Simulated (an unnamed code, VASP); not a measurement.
# Cross-check of TiPt between VASP and the unnamed code, part 3 of 3

Aim: how closely do two programs agree when they are given the same cell, functional and k mesh? The cell is taken from a series of runs on this material, whose earlier steps may have relaxed, scaled, displaced or heated it; both programs get it as it stands.

VASP 6.6.1 and the unnamed code.

So far: The structure; VASP: relaxation of cell and atoms, PBEsol, pair 1; the unnamed code: relaxation of cell and atoms, PBEsol, pair 1; Comparison; VASP: relaxation of cell and atoms, PBEsol, pair 2; the unnamed code: relaxation of cell and atoms, PBEsol, pair 2.

## (8) the unnamed code: relaxation of cell and atoms, PBEsol, pair 3

Level of this step: the unnamed code beside VASP: Kohn-Sham DFT, plane waves, PBEsol (unnamed code).

The relaxed volume is the usual yardstick between codes: in a stiff, nearly cubic crystal its relative difference is about their pressure difference at one cell divided by the bulk modulus.

The cell is taken from a series of runs on this material, whose earlier steps may have relaxed, scaled, displaced or heated it; both programs get it as it stands.

File input.yaml:

```yaml
crystal:
  lattice:
    - [4.57453013, 0.0, 0.0]
    - [0.0, 2.7388241401, 0.0]
    - [0.0, 0.0, 4.8243145108]
  atoms:
    - { symbol: Ti, position: [0.25, 0.5, 0.8036717332] }
    - { symbol: Ti, position: [0.75, 0.5, 0.1963282668] }
    - { symbol: Pt, position: [0.25, 0.0, 0.312967318] }
    - { symbol: Pt, position: [0.75, 0.0, 0.687032682] }
kpoints:
  mp_grid: { grid: [10, 16, 10] }
hamiltonian:
  xc: pbesol
  pseudopotentials: { kind: paw, paw: { folder: soft_1 }, xc_functional: pbe }
scf:
  occupations: { method: methfessel_paxton, width: 0.2 }
output:
  forces: true
  stress: true
  eigenvalues: true
relax:
  adjacent_minimum: "off"
  f_tol: 0.001
  max_steps: 60
  cell: { stress_tol: 0.01 }
```

Started as:

```sh
dft run input.yaml --threads 4 --pin off --max-ram 10240MiB --backend cpu --events-out ev --progress --plain --runs-dir out
```

Numbers of over 12 decimals in the logs are rounded to 6 here.

Output:

```text
[...]
Crystal: 4 atoms, lattice volume = 60.443 Å³
Basis set: ecut = 420 eV, 1167 PW (Γ), exchange–correlation on 64×40×72 points (8 copies of the dense FFT grid, shifted against one another)
Bands: 36, of which v1, the nominal top of the filled ones, is band 30 counted from 1 (29 counted from 0)
Symmetry: 8 space group operations
[...]
k-points: 324 of 1600
[...]
--- Relaxed structure (3 steps of the walk, 3 accepted, 1 SCFs on fresh bases) ---
[...]
cell:  # Å, volume = 60.4388 Å³
    - [4.574421, 0, 0]
    - [0, 2.739362, 0]
    - [0, 0, 4.823144]
  atoms:
    - { symbol: Ti, position: [0.25, 0.5, 0.803721] }
    - { symbol: Ti, position: [0.75, 0.5, 0.196279] }
    - { symbol: Pt, position: [0.25, 0, 0.312966] }
    - { symbol: Pt, position: [0.75, 0, 0.687034] }
[key lines of the parts left out:]
SCF converged after 5 iterations
Free energy (F): -29722.377726 eV
Fermi energy:    19.552954 eV
P = ⅓ Tr σ = -0.0002 GPa (-0.002 kbar)
```

Run time: 32 s. Hardware: 4 threads of Arm Neoverse V2, shared host; peak memory 0.79 GiB.

## (9) VASP: relaxation of cell and atoms, PBEsol, pair 3

The same cell, functional, mesh and smearing now go to VASP, with its own data sets.

File INCAR:

```
SYSTEM = TiPt
PREC = Accurate
ENCUT = 500
EDIFF = 1E-07
NELM = 120
ISMEAR = 1
SIGMA = 0.2
LREAL = .FALSE.
ALGO = Normal
GGA = PS
NBANDS = 28
LASPH = .TRUE.
LORBIT = 11
LWAVE = .FALSE.
LCHARG = .FALSE.
ISIF = 3
IBRION = 2
NSW = 80
EDIFFG = -0.005
GGA_COMPAT = .FALSE.
NELMIN = 4
KPAR = 2
```

File POSCAR:

```
TiPt
1.0
    4.5745300000      0.0000000000      0.0000000000
    0.0000000000      2.7388240000      0.0000000000
    0.0000000000      0.0000000000      4.8243150000
Ti Pt
2 2
Direct
    0.2500001093      0.5000000000      0.8036716093
    0.7500001093      0.5000000000      0.1963281834
    0.2500001093      0.0000000000      0.3129673332
    0.7500001093      0.0000000000      0.6870326668
```

File KPOINTS:

```
Automatic mesh
0
Gamma
10 16 10
0 0 0
```

PAW data sets: Ti_sv and Pt (PBE family, release 64).

Started as:

```sh
mpirun -np 2 vasp_std
```

Output:

```text
[... set-up lines as in an earlier step ...]
 entering main loop
       N       E                     dE             d eps       ncg     rms          rms(c)
DAV:   1     0.495005991147E+03    0.49501E+03   -0.21819E+04 18152   0.181E+03
DAV:   2     0.204763190906E+02   -0.47453E+03   -0.45965E+03 18700   0.508E+02
DAV:   3    -0.349862580408E+02   -0.55463E+02   -0.53666E+02 31504   0.145E+02
DAV:   4    -0.382734908108E+02   -0.32872E+01   -0.32630E+01 23676   0.341E+01
[...]
DAV:  14    -0.344024247241E+02    0.10724E-05   -0.28841E-06 21400   0.145E-02    0.371E-03
DAV:  15    -0.344024248432E+02   -0.11907E-06   -0.24792E-07 16988   0.395E-03    0.106E-03
DAV:  16    -0.344024248099E+02    0.33248E-07   -0.94903E-08 12292   0.205E-03
   1 F= -.34402425E+02 E0= -.34402604E+02  d E =-.344024E+02
[...]
2 F= -.34402327E+02 E0= -.34402502E+02  d E =0.981388E-04
[...]
3 F= -.34402467E+02 E0= -.34402644E+02  d E =-.420346E-04
[...]
4 F= -.34402467E+02 E0= -.34402644E+02  d E =-.420198E-04
[...]
5 F= -.34402471E+02 E0= -.34402648E+02  d E =-.369185E-05
 trial-energy change:   -0.000004  1 .order   -0.000004   -0.000006   -0.000002
 step:   1.1952(harm=  1.1952)  dis= 0.00034  next Energy=   -34.402471 (dE=-0.417E-05)
 reached required accuracy - stopping structural energy minimisation
```

Parts of OUTCAR (step 9):

```text
  Total        0.0031970     -0.0033343     -0.0016307      0.0000000      0.0000000      0.0000000
  in kB        0.0848271     -0.0884710     -0.0432686      0.0000000      0.0000000      0.0000000
  external PRESSURE =      -0.0156375 kB  Pullay stress =       0.0000000 kB

 POSITION                                       TOTAL-FORCE (eV/Angst)
 -----------------------------------------------------------------------------------
      1.14334      1.36914      3.87538        -0.000000      0.000000      0.002929
      3.43001      1.36914      0.94635         0.000000     -0.000000     -0.002929
      1.14334      0.00000      1.50893         0.000000     -0.000000     -0.000769
      3.43001      0.00000      3.31280        -0.000000     -0.000000      0.000769
 -----------------------------------------------------------------------------------
    total drift:                               -0.000430     -0.000000      0.001330

  FREE ENERGIE OF THE ION-ELECTRON SYSTEM (eV)
  ---------------------------------------------------
  free  energy   TOTEN  =       -34.4024705216 eV

  energy  without entropy=      -34.4030044288  energy(sigma->0) =      -34.40264849

[... 2 parts as in an earlier step ...]

[... 2 further parts left out ...]
[key lines of the parts left out:]
E-fermi :  10.6996
```

## (10) Comparison

What differs besides the data sets and the points named for the pairs above, as far as they apply: the data sets hold 60 valence electrons in the unnamed code (on its PAW soft_1 files) and 44 in VASP. Total energies have different zeros and are not compared.

Both answers:

| quantity | unnamed code | VASP | difference |
| --- | --- | --- | --- |
| volume (Å³) | 60.44 | 60.38 | +0.09 % |
| edge a after relaxation, in the typed setting (Å) | 4.574 | 4.573 | +0.02 % |
| edge b after relaxation, in the typed setting (Å) | 2.739 | 2.738 | +0.04 % |
| edge c after relaxation, in the typed setting (Å) | 4.823 | 4.822 | +0.03 % |

## (11) Outcome

```json
{
 "difference in volume (relaxation of cell and atoms, PBEsol, pair 1)": "0.093 %",
 "difference in volume (relaxation of cell and atoms, PBEsol, pair 2)": "0.093 %",
 "difference in volume (relaxation of cell and atoms, PBEsol, pair 3)": "0.092 %"
}
```

**Reading.** The difference in volume is 0.093 % (relaxation of cell and atoms, PBEsol, pair 1), within the 1.2 % picked in this series as the mark of a large difference, as far as the stopping tolerances let one tell. The data sets hold unlike numbers of valence electrons (60 in the unnamed code and 44 in VASP), so part of the differences may come from the potentials. 3 further pairs of this series are not shown here. How closely two codes agree says nothing of how well the functional describes the real material.

[Lines on the potential files, build, host, timing and source positions are cut from VASP's logs without a mark.]

[Logs are printed without paths, hosts, clocks, repeated set-up lines and the standing remarks that a program may print on its own settings, such as how far it seeks lower states.]

[Hosts, paths, dates, database ids (printed as entryN), source tags and the programs' standing remarks are cut or masked in the printed files.]

[VASP runs that did not converge can be left out without a line of their own.]
